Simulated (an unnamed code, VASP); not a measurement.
## AlRu in two plane-wave programs

One calculation is typed for both programs; each brings its own data sets. How far apart do they land? The cell is taken from a series of runs on this material, whose earlier steps may have relaxed, scaled, displaced or heated it; both programs get it as it stands.

Calculated with the unnamed code; plane waves, with VASP 6.6.1 beside it; LDA.

## (1) Starting point

Symmetry: R-3m, No. 166, trigonal system. The conventional cell has a = 4.010 Å, b = 4.010 Å, c = 5.288 Å, α = 90.00°, β = 90.00°, γ = 120.00°. Nearest to Al lie 8 Ru at 2.48 to 2.64 Å. Nearest to Ru lie 8 Al at 2.48 to 2.64 Å. Farther neighbours are not listed.

As a file:

```cif
data_structure
_symmetry_space_group_name_H-M 'R-3m:H'
_symmetry_Int_Tables_number 166
_cell_length_a 4.0100
_cell_length_b 4.0100
_cell_length_c 5.2880
_cell_angle_alpha 90.000
_cell_angle_beta 90.000
_cell_angle_gamma 120.000
_cell_volume 73.64
loop_
_atom_site_label
_atom_site_type_symbol
_atom_site_symmetry_multiplicity
_atom_site_Wyckoff_symbol
_atom_site_fract_x
_atom_site_fract_y
_atom_site_fract_z
_atom_site_occupancy
Al1 Al 3 a 0.00000 0.00000 0.00000 1
Ru1 Ru 3 b 0.33333 0.66667 0.16667 1
```

## (2) VASP: zone-centre phonons, LDA

Second derivatives magnify differences that forces hide, and they need a tight electronic threshold.

Lines of VASP's logs that name or quote its potential files are left out.

INCAR

```
SYSTEM = AlRu
PREC = Accurate
ENCUT = 500
EDIFF = 1E-08
NELM = 120
ISMEAR = 1
SIGMA = 0.2
LREAL = .FALSE.
ALGO = Normal
GGA = PW92
NBANDS = 14
LASPH = .TRUE.
LORBIT = 11
LWAVE = .FALSE.
LCHARG = .FALSE.
ISIF = 2
IBRION = 8
GGA_COMPAT = .FALSE.
KPAR = 2
```

POSCAR

```
AlRu
1.0
    2.9080124727      0.0725196452      0.0725196452
    0.0725196452      2.9080124727      0.0725196452
    0.0725196452      0.0725196452      2.9080124727
Al Ru
1 1
Direct
    0.0000000000      0.0000000000      0.0000000000
    0.5000000000      0.5000000000      0.5000000000
```

KPOINTS

```
Automatic mesh
0
Gamma
16 16 16
0 0 0
```

Potentials, in the order of the species: Al and Ru_pv (LDA family, release 64).

The run is started by

```
$ mpirun -np 2 vasp_std
```

Numbers of over 12 decimals in the logs are rounded to 6 here.

The program printed:

```text
[banner, memory and clock lines left out]
running    2 mpi-ranks, on    1 nodes
 distrk:  each k-point on    1 cores,    2 groups
 distr:  one band on    1 cores,    1 groups

 POSCAR found type information on POSCAR AlRu
 POSCAR found :  2 types and       2 ions
|                                                                             |
|               ----> ADVICE to this user running VASP <----                  |
|                                                                             |
|     You enforced a specific xc type in the INCAR file but a different       |
|     [... a line on the potential file left out ...]
|     I HOPE YOU KNOW WHAT YOU ARE DOING!                                     |
|                                                                             |

 LDA part: xc-table for (Slater(with rela. corr.)+PW92), standard interpolation
 POSCAR, INCAR and KPOINTS ok, starting setup
 FFT: planning ... GRIDC
 FFT: planning ... GRID_SOFT
 FFT: planning ... GRID
 WAVECAR not read
 entering main loop
       N       E                     dE             d eps       ncg     rms          rms(c)
DAV:   1     0.113087860661E+03    0.11309E+03   -0.93025E+03 12138   0.111E+03
DAV:   2    -0.148180207602E+02   -0.12791E+03   -0.12215E+03 12876   0.320E+02
DAV:   3    -0.167108251196E+02   -0.18928E+01   -0.18838E+01 14268   0.412E+01
DAV:   4    -0.167250711614E+02   -0.14246E-01   -0.14241E-01 14884   0.361E+00
DAV:   5    -0.167253105769E+02   -0.23942E-03   -0.23925E-03 14852   0.380E-01    0.148E+01
DAV:   6    -0.161188917889E+02    0.60642E+00   -0.23891E+00 12732   0.180E+01    0.279E+00
DAV:   7    -0.160599510533E+02    0.58941E-01   -0.16986E-01 12492   0.486E+00    0.262E+00
DAV:   8    -0.160406641199E+02    0.19287E-01   -0.18267E-02 14964   0.103E+00    0.221E-01
DAV:   9    -0.160405553483E+02    0.10877E-03   -0.60195E-04 14290   0.156E-01    0.135E-01
DAV:  10    -0.160405425908E+02    0.12758E-04   -0.34201E-05 14518   0.711E-02    0.159E-02
DAV:  11    -0.160405411879E+02    0.14029E-05   -0.44742E-06 14810   0.277E-02    0.957E-03
DAV:  12    -0.160405410834E+02    0.10451E-06   -0.25925E-07 14536   0.567E-03    0.192E-03
DAV:  13    -0.160405410788E+02    0.46141E-08   -0.10664E-08 11518   0.101E-03
   1 F= -.16040541E+02 E0= -.16040242E+02  d E =-.898517E-03
 Linear response reoptimize wavefunctions to high precision
DAV:   1    -0.160405410787E+02    0.21373E-10   -0.99016E-10 11284   0.348E-04
 Linear response DOF=           2
 Linear response progress:
  Degree of freedom:   1/  2
       N       E                     dE             d eps       ncg     rms          rms(c)
RMM:   1    -0.673870383768E-02   -0.67387E-02    0.63705E-03 56036   0.125E+00
RMM:   2    -0.636930829424E-02    0.36940E-03   -0.44427E-04 45936   0.161E-01    0.664E-02
RMM:   3    -0.629485564634E-02    0.74453E-04   -0.20068E-04 45757   0.887E-02    0.310E-02
RMM:   4    -0.636445403782E-02   -0.69598E-04   -0.10333E-04 49223   0.590E-02    0.738E-03
RMM:   5    -0.636889083593E-02   -0.44368E-05   -0.30925E-06 47107   0.166E-02    0.208E-03
RMM:   6    -0.637372916713E-02   -0.48383E-05   -0.33058E-07 53556   0.468E-03    0.791E-04
RMM:   7    -0.637201719942E-02    0.17120E-05   -0.35173E-08 50268   0.138E-03    0.122E-04
RMM:   8    -0.637215019674E-02   -0.13300E-06   -0.49803E-09 52457   0.366E-04    0.900E-05
RMM:   9    -0.637220059537E-02   -0.50399E-07   -0.20418E-09 55801   0.105E-04    0.267E-05
RMM:  10    -0.637221973489E-02   -0.19140E-07   -0.13882E-09 53689   0.435E-05    0.697E-06
RMM:  11    -0.637222896901E-02   -0.92341E-08   -0.14766E-09 55667   0.224E-05    0.346E-06
 first order change of Fermi-energy  -0.18282E-03
 force on displaced ion       1 direction 1 : -10.312   1.749   1.749
 Linear response progress:
  Degree of freedom:   2/  2
       N       E                     dE             d eps       ncg     rms          rms(c)
RMM:   1    -0.526312466496E+00   -0.52631E+00    0.42058E+00 31526   0.645E+01
RMM:   2    -0.638367866962E+00   -0.11206E+00   -0.11887E-01 45198   0.311E+00    0.161E-01
RMM:   3    -0.638524031435E+00   -0.15616E-03   -0.21235E-03 53819   0.374E-01    0.910E-02
RMM:   4    -0.638104957106E+00    0.41907E-03   -0.21924E-04 54426   0.138E-01    0.208E-02
RMM:   5    -0.638033633331E+00    0.71324E-04   -0.16451E-05 58688   0.348E-02    0.102E-02
RMM:   6    -0.637979231073E+00    0.54402E-04   -0.16852E-06 58894   0.105E-02    0.731E-04
RMM:   7    -0.637980994863E+00   -0.17638E-05   -0.43600E-07 62247   0.242E-03    0.382E-04
RMM:   8    -0.637983403748E+00   -0.24089E-05   -0.17566E-07 61706   0.872E-04    0.114E-04
RMM:   9    -0.637984767965E+00   -0.13642E-05   -0.16244E-07 62556   0.439E-04    0.325E-05
RMM:  10    -0.637985267007E+00   -0.49904E-06   -0.90247E-08 65489   0.253E-04    0.881E-06
RMM:  11    -0.637985281388E+00   -0.14380E-07   -0.62402E-08 66106   0.157E-04    0.535E-06
RMM:  12    -0.637985249728E+00    0.31660E-07   -0.43698E-08 65507   0.125E-04    0.136E-06
RMM:  13    -0.637985227437E+00    0.22290E-07   -0.35073E-08 68809   0.101E-04    0.127E-06
RMM:  14    -0.637985218306E+00    0.91308E-08   -0.26318E-08 70577   0.900E-05    0.411E-07
 first order change of Fermi-energy  -0.36505E-03
 force on displaced ion       2 direction 1 : -10.317   1.750   1.750
 Linear response finished
```

Hardware: 2 MPI ranks of Intel Xeon Platinum 8124M at 3.00GHz (Skylake/Cascade Lake), shared host.

OUTCAR, selected parts (step 2):

```text
ion  position               nearest neighbor table
   1  0.000  0.000  0.000-   2 2.48   2 2.48   2 2.48   2 2.48   2 2.48   2 2.48   2 2.64   2 2.64

  LATTYP: Found a trigonal (rhomboedric) cell.
 ALAT       =     2.9098203964
 COS(alpha) =     0.0504349124

 Subroutine GETGRP returns: Found 12 space group operations
 (whereof 12 operations were pure point group operations)

The static configuration has the point symmetry D_3d.

 Found    417 irreducible k-points:

   k-points           NKPTS =    417   k-points in BZ     NKDIM =    417   number of bands    NBANDS=     14

   dimension x,y,z NGX =    24 NGY =   24 NGZ =   24
   dimension x,y,z NGXF=    48 NGYF=   48 NGZF=   48

   ENCUT  =  500.0 eV  36.75 Ry    6.06 a.u.   5.31  5.31  5.31*2*pi/ulx,y,z

   NELECT =      17.0000    total number of electrons

 k-points in reciprocal lattice and weights: Automatic mesh
   0.00000000  0.00000000  0.00000000       0.000
   0.06250000  0.00000000  0.00000000       0.001
   0.12500000  0.00000000  0.00000000       0.001
   0.18750000  0.00000000  0.00000000       0.001
   0.25000000  0.00000000  0.00000000       0.001
   0.31250000  0.00000000  0.00000000       0.001
   0.37500000  0.00000000  0.00000000       0.001
   0.43750000 -0.00000000  0.00000000       0.001
   0.50000000  0.00000000  0.00000000       0.001
[...]
-0.43750000  0.50000000  0.43750000       0.001
   0.50000000  0.50000000  0.50000000       0.000

 average (electrostatic) potential at core
       1 -65.4120       2 -67.1668

  Total        2.1828060      2.1828060      2.1828060     -1.0523528     -1.0523528     -1.0523528
  in kB      142.4736144    142.4736144    142.4736144    -68.6879666    -68.6879666    -68.6879666
  external PRESSURE =     142.4736144 kB  Pullay stress =       0.0000000 kB

  energy-cutoff  :      500.00
  volume of cell :       24.55
      direct lattice vectors                 reciprocal lattice vectors
     2.908012473  0.072519645  0.072519645     0.344295293 -0.008377086 -0.008377086
     0.072519645  2.908012473  0.072519645    -0.008377086  0.344295293 -0.008377086
     0.072519645  0.072519645  2.908012473    -0.008377086 -0.008377086  0.344295293

 POSITION                                       TOTAL-FORCE (eV/Angst)
 -----------------------------------------------------------------------------------
      0.00000      0.00000      0.00000        -0.000000     -0.000000      0.000000
      1.52653      1.52653      1.52653         0.000000      0.000000     -0.000000
 -----------------------------------------------------------------------------------
    total drift:                                0.000000     -0.000000     -0.000000

 Eigenvectors and eigenvalues of the dynamical matrix
 ----------------------------------------------------

   1 f  =   11.765757 THz    73.926430 2PiTHz  392.463400 cm-1    48.659238 meV
             X         Y         Z           dx          dy          dz
      0.000000  0.000000  0.000000     0.639813   -0.615853   -0.023960
      1.526526  1.526526  1.526526    -0.330661    0.318278    0.012383

   2 f  =   11.765757 THz    73.926430 2PiTHz  392.463400 cm-1    48.659238 meV
             X         Y         Z           dx          dy          dz
      0.000000  0.000000  0.000000    -0.341729   -0.383230    0.724959
      1.526526  1.526526  1.526526     0.176609    0.198056   -0.374665

   3 f  =    8.843514 THz    55.565438 2PiTHz  294.987880 cm-1    36.573819 meV
             X         Y         Z           dx          dy          dz
      0.000000  0.000000  0.000000     0.512914    0.512914    0.512914
      1.526526  1.526526  1.526526    -0.265051   -0.265051   -0.265051

   4 f/i=    0.000560 THz     0.003520 2PiTHz    0.018688 cm-1     0.002317 meV
             X         Y         Z           dx          dy          dz
      0.000000  0.000000  0.000000     0.265051    0.265051    0.265051
      1.526526  1.526526  1.526526     0.512914    0.512914    0.512914

   5 f/i=    0.001231 THz     0.007733 2PiTHz    0.041054 cm-1     0.005090 meV
             X         Y         Z           dx          dy          dz
      0.000000  0.000000  0.000000    -0.130690    0.369623   -0.238934
      1.526526  1.526526  1.526526    -0.252878    0.715204   -0.462326

   6 f/i=    0.001231 THz     0.007733 2PiTHz    0.041054 cm-1     0.005090 meV
             X         Y         Z           dx          dy          dz
      0.000000  0.000000  0.000000    -0.351351    0.062495    0.288856
      1.526526  1.526526  1.526526    -0.679847    0.120925    0.558923

 ELASTIC MODULI CONTR FROM IONIC RELAXATION (kBar)
 Direction    XX          YY          ZZ          XY          YZ          ZX
 --------------------------------------------------------------------------------
 XX           0.0000      0.0000      0.0000      0.0000      0.0000      0.0000
 YY           0.0000      0.0000      0.0000      0.0000      0.0000      0.0000
 ZZ           0.0000      0.0000      0.0000      0.0000      0.0000      0.0000
 XY           0.0000      0.0000      0.0000      0.0000      0.0000      0.0000
 YZ           0.0000      0.0000      0.0000      0.0000      0.0000      0.0000
 ZX           0.0000      0.0000      0.0000      0.0000      0.0000      0.0000
 --------------------------------------------------------------------------------
```

This run has no spin polarisation. Its electron count is odd, so without a moment it is a metal by construction.

## (3) the unnamed code: zone-centre phonons, LDA

The unnamed code runs on its PAW soft_1 files.

The same cell, functional (in two slightly different forms), mesh and smearing now go to the unnamed code, which takes its cutoff from its data sets.

input.yaml

```yaml
crystal:
  lattice:
    - [2.9080124727, 0.0725196452, 0.0725196452]
    - [0.0725196452, 2.9080124727, 0.0725196452]
    - [0.0725196452, 0.0725196452, 2.9080124727]
  atoms:
    - { symbol: Al, position: [0.0, 0.0, 0.0] }
    - { symbol: Ru, position: [0.5, 0.5, 0.5] }
kpoints:
  mp_grid: { grid: [16, 16, 16] }
hamiltonian:
  xc: lda
  pseudopotentials: { kind: paw, paw: { folder: soft_1 }, xc_functional: pbe }
scf:
  occupations: { method: methfessel_paxton, width: 0.2 }
output:
  eigenvalues: true
phonons:
  method: dfpt
```

The run is started by

```
$ dft run input.yaml --threads 4 --pin off --max-ram 10240MiB --backend cpu --events-out ev --progress --plain --runs-dir out
```

The program printed:

```text
Engine: dft, aarch64-unknown-linux-gnu
Pseudopotentials: kind: paw
Pseudopotential: Al, paw, valence charge 3, recommended cutoff 420 eV (normal), soft_1/Al.paw
Pseudopotential: Ru, paw, valence charge 16, recommended cutoff 420 eV (normal), soft_1/Ru.paw
Functional definition: SPW92
  exchange = slater_x
  correlation = pw_c
Crystal: 2 atoms, lattice volume = 24.547 Å³
Basis set: ecut = 420 eV, 467 PW (Γ), exchange–correlation on 40×40×40 points (8 copies of the dense FFT grid, shifted against one another)
Bands: 14, of which v1, the nominal top of the filled ones, is band 10 counted from 1 (9 counted from 0)
Symmetry: 12 space group operations
k-points: 1098 of 4096 (irreducible under 2 space group operations, time reversal used)
Non-local potential: Al, projectors of the file, l = 0: 2, l = 1: 2, l = 2: 1
Non-local potential: Ru, projectors of the file, l = 0: 3, l = 1: 2, l = 2: 2, l = 3: 1
PAW form: soft (Blöchl's): semilocal exchange-correlation on the pseudo side does not see the compensation charge
PAW frozen core: Al, regenerated for the run's functional, and the local potential with it (the file was generated under x = pbe(κ = 0.804, μ = 0.219515), c = pbe(β = 0.066725))
PAW frozen core: Ru, regenerated for the run's functional, and the local potential with it (the file was generated under x = pbe(κ = 0.804, μ = 0.219515), c = pbe(β = 0.066725))
PAW one-centre angular grid: Al, 110 points (default); XC on 64 Gauss nodes
PAW one-centre angular grid: Ru, 590 points (default); XC on 64 Gauss nodes
Initial density: superposition of atomic densities (chi_scale 0.1, normalization cell, long waves kept (reshape's long-wave potential 0.00 eV rms))
Initial wavefunctions: pseudopotential atomic-orbital guess
Functional: x = slater, c = lda
SCF iter   1: F=—  HF=-6273.411465 eV  |F-HF|=—  |Δ(HF+E_count)|=         —  Δρ=1.19e-1  dr2=3.93e0  ethr=3.10e-3  ⟨swp⟩=4.9  Hψ=76576  notcnv=0
preconditioner: auto → none  [metal: Δε(μ)=0.005 eV  Ē_g=9.464 eV  σ=0.200 eV  W_gap=0.02  n_scr=6 (ndim 8)  ℏωp=24.9 eV  f_vac=0.000  D(μ)=1.36/eV (n_scr^D=18)  sad-step TF]
SCF iter   2: F=—  HF=-6272.725028 eV  |F-HF|=—  |Δ(HF+E_count)|=   6.86e-1  S|Δr|=    0.00e0  Δρ=6.98e-2  dr2=1.42e0  ethr=3.10e-3  ⟨swp⟩=2.9  Hψ=34610  notcnv=0  defer=87
SCF iter   3: F=—  HF=-6272.371621 eV  |F-HF|=—  |Δ(HF+E_count)|=   3.53e-1  S|Δr|=    0.00e0  Δρ=4.44e-3  dr2=5.47e-3  ethr=3.10e-3  ⟨swp⟩=2.0  Hψ=25206  notcnv=0  defer=87
SCF iter   4: F=—  HF=-6272.370980 eV  |F-HF|=—  |Δ(HF+E_count)|=   6.41e-4  S|Δr|=    0.00e0  Δρ=5.92e-4  dr2=4.06e-5  ethr=2.88e-5  ⟨swp⟩=1.1  Hψ=23903  notcnv=0  defer=87
SCF iter   5: F=—  HF=-6272.370981 eV  |F-HF|=—  |Δ(HF+E_count)|=   1.11e-6  S|Δr|=    0.00e0  Δρ=1.24e-4  dr2=1.65e-6  ethr=2.14e-7  ⟨swp⟩=2.2  Hψ=25237  notcnv=0  defer=87
SCF iter   6: F=—  HF=-6272.370982 eV  |F-HF|=—  |Δ(HF+E_count)|=   3.84e-7  S|Δr|=    0.00e0  Δρ=1.98e-5  dr2=2.73e-8  ethr=8.68e-9  ⟨swp⟩=2.6  Hψ=26698  notcnv=0  defer=87
SCF iter   7: F=—  HF=-6272.370982 eV  |F-HF|=—  |Δ(HF+E_count)|=  4.82e-10  S|Δr|=    0.00e0  Δρ=1.22e-6  dr2=8.51e-11  ethr=1.44e-10  ⟨swp⟩=2.3  Hψ=25118  notcnv=0  defer=87
SCF iter   8: F=-6272.370982 eV  HF=-6272.370982 eV  |F-HF|=1.82e-12  |Δ(HF+E_count)|=  1.09e-11  S|Δr|=    0.00e0  Δρ=1.34e-7  dr2=3.24e-12  ethr=1.00e-12  ⟨swp⟩=5.5  Hψ=63589  notcnv=0
SCF 1 converged in 8 iterations: F = -6272.370982 eV  dr2 = 3.24e-12
  greatest PAW one-centre occupation: 1.000 electrons in one spin orbital (limit 2), on the Ru atom at site 1 (counted from 0), in its partial waves of l = 0
DFPT response loops at Γ: preconditioner auto → Kerker (q_TF=auto, 2.614 Å⁻¹) (partly filled bands, converged f_vac=0.000); β = 1.00, the filter's whole step (`scf.mixing.beta` (0.50) is not read by the response loops under this deck's `scf.mixing.preconditioner`; to damp them name `kerker` or `kerker_dos`, under which they read `scf.mixing.beta`, and type it under 1.00, their step now; both keys bind the ground state too); Broyden in place of MSR1
SCF converged after 8 iterations
Stability not checked: this state was not tested for a lower state beside it, because cold or Methfessel-Paxton smearing, or corrected tetrahedra, fill the levels in a way that the test cannot read (fill_not_monotonic; see scf.lower_state_search)
Free energy (F): -6272.370982 eV
Harris-Foulkes:  -6272.370982 eV  (|F-HF|=1.82e-12)
Internal energy: -6272.370119 eV  (E = F + TS)
E sigma→0 (E₀):  -6272.370766 eV
Entropy (-TS):   -0.000862 eV (-0.431 meV/atom)
Fermi energy:    17.472259 eV
--- Per-component energies (eV) ---
  E_band       = -96.602732
  E_kinetic    = 493.476581
  E_local      = -1734.480151  (includes V_loc(G=0)·N_el)
  E_nonlocal   = 432.657257
  E_hartree    = 628.555830
  E_xc         = -210.292777
  E_vxc        = -248.938877  (∫ρ·V_xc dr)
  E_paw        = -3829.582699  (= ΣΔE_a)
  E_vpaw       = -296.429706  (= ΣTr[D̂ρ^β])
  E_aug_tail   = 0.000569  (compensation charges beyond the density's cutoff)
  E_ewald      = -2053.332130
  E_core_change = 0.627401  (= ΣΔE_core)
  E_smearing   = -0.000862  (= −TS)
  E_closure    = -0.000000  (closes the sum)
  Σ components = -6272.370982   (vs F -6272.370982, Δ=0.00e0)
--- Band table (eV; the first three rows and the last of 1098) ---
  k-point 0: bands = [... 6 lower, 13.3968, 17.5062, 17.5062, 17.8779, 23.9333, 23.9333, 24.0137, 29.0563]
  k-point 1: bands = [... 6 lower, 13.4309, 17.3968, 17.4726, 17.8208, 23.5773, 24.1060, 24.1469, 28.8416]
  k-point 2: bands = [... 6 lower, 13.5166, 17.1100, 17.3067, 17.7504, 22.7183, 24.5683, 24.5816, 28.2775]
  k-point 1097: bands = [... 6 lower, 12.4400, 19.2782, 19.2782, 20.0086, 21.5158, 22.2576, 22.2576, 26.0539]
--- Phonons (Γ-DFPT): 2 representative perturbations + reference, on 1098 of 4096 k-points (Σ response iterations 6) ---
  k mesh reduced under 2 symmetry operations, with k and −k counted as one. Each operation leaves every solved perturbation unchanged. A smaller set is not used because it would not reduce the number of displacements times k-points to solve
  ASR residual: 9.460e-5 → 0.000e0 eV/Å²; symmetrization residual: 4.053e-6 eV/Å²
  ASR residual per site (eV/Å²): 3.09e-5 9.46e-5
  Γ frequencies (cm⁻¹): 0.00 0.00 0.00 293.03 389.71 389.71
  non-analytic LO–TO correction: not included (Born effective charges unavailable; polar crystals: no LO–TO splitting at Γ)
```

Run time: 18 s. Hardware: 4 threads of Arm Neoverse V2, shared host; peak memory 1.2 GiB.

## (4) Differences

Known differences besides the potentials themselves: the data sets hold 19 valence electrons in the unnamed code (on its PAW soft_1 files) and 17 in VASP; the cutoff is 420 eV in the unnamed code and 500 eV in VASP; VASP's log shows a relativistic correction to its local exchange, the unnamed code's none. Total energies have different zeros and are not compared.

Compared:

```csv
quantity,unnamed code,VASP,difference
optical mode 1 (cm⁻¹),293.0,295.0,-0.66 %
optical mode 2 to 3 (cm⁻¹),389.7,392.5,-0.70 %
```

Modes are paired by rising frequency, not by their patterns, so a pair may set unlike modes beside each other; they are those without the splitting of longitudinal modes.

## (5) What came out

* r.m.s. difference of the optical zone-centre modes, each program's sorted by frequency (zone-centre phonons, LDA): 2.5 cm⁻¹
* difference in optical mode 2 to 3 (zone-centre phonons, LDA): -0.7 %

**Reading.** The r.m.s. difference of the optical zone-centre modes, each program's sorted by frequency is 2.5 cm⁻¹ (zone-centre phonons, LDA). The data sets hold unlike numbers of valence electrons (19 in the unnamed code and 17 in VASP), so part of the differences may come from the potentials. Among the rows given in per cent, the largest difference of the zone-centre phonons, LDA pair is in optical mode 2 to 3, -0.7 %. Such differences can come from data sets, numerical settings and the points named under the comparisons, not from the functional's error against experiment.

[Lines on the potential files, build, host, timing and source positions are cut from VASP's logs without a mark.]

[Logs are printed without paths, hosts, clocks, repeated set-up lines and the standing remarks that a program may print on its own settings, such as how far it seeks lower states.]

[Hosts, paths, dates, database ids (printed as entryN), source tags and the programs' standing remarks are cut or masked in the printed files.]

[VASP runs that did not converge can be left out without a line of their own.]
